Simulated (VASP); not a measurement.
A run of VASP 6.6.1:

Contents of INCAR:

```
PREC = Accurate
ENCUT = 520
EDIFF = 1E-6
ISMEAR = 0
SIGMA = 0.05
LREAL = F
LASPH = T
NELM = 100
ALGO = Fast
ISIF = 2
LWAVE = F
LCHARG = F
GGA = PE
NBANDS = 32
```

Contents of KPOINTS:

```
Automatic mesh
0
Gamma
  6 6 6
```

POSCAR

```
Ti3Zn
1.0
    4.0037520000      0.0000000000      0.0000000000
    0.0000000000      4.0037520000      0.0000000000
    0.0000000000      0.0000000000      4.0037520000
Ti Zn
3 1
Direct
    0.0000000000      0.5000000000      0.5000000000
    0.5000000000      0.0000000000      0.5000000000
    0.5000000000      0.5000000000      0.0000000000
    0.0000000000      0.0000000000      0.0000000000
```

Potentials or basis: VASP PAW PBE potentials, release 64 (Ti_sv, Zn).

Launch:

```bash
$ cat potpaw_PBE.64/Ti_sv/POTCAR potpaw_PBE.64/Zn/POTCAR > POTCAR
$ mpirun -np 1 vasp_std > vasp.out
```

Hardware: 1 thread of AMD EPYC 9R45 96-Core Processor (Zen 5) (shared host).

Question: Estimate the wall time of this run.

Answer: It took 56 s on 1 thread of AMD EPYC 9R45 96-Core Processor (Zen 5), on a shared host, peak memory 0.15 GiB. Counts: scf iterations 36, k points 20.
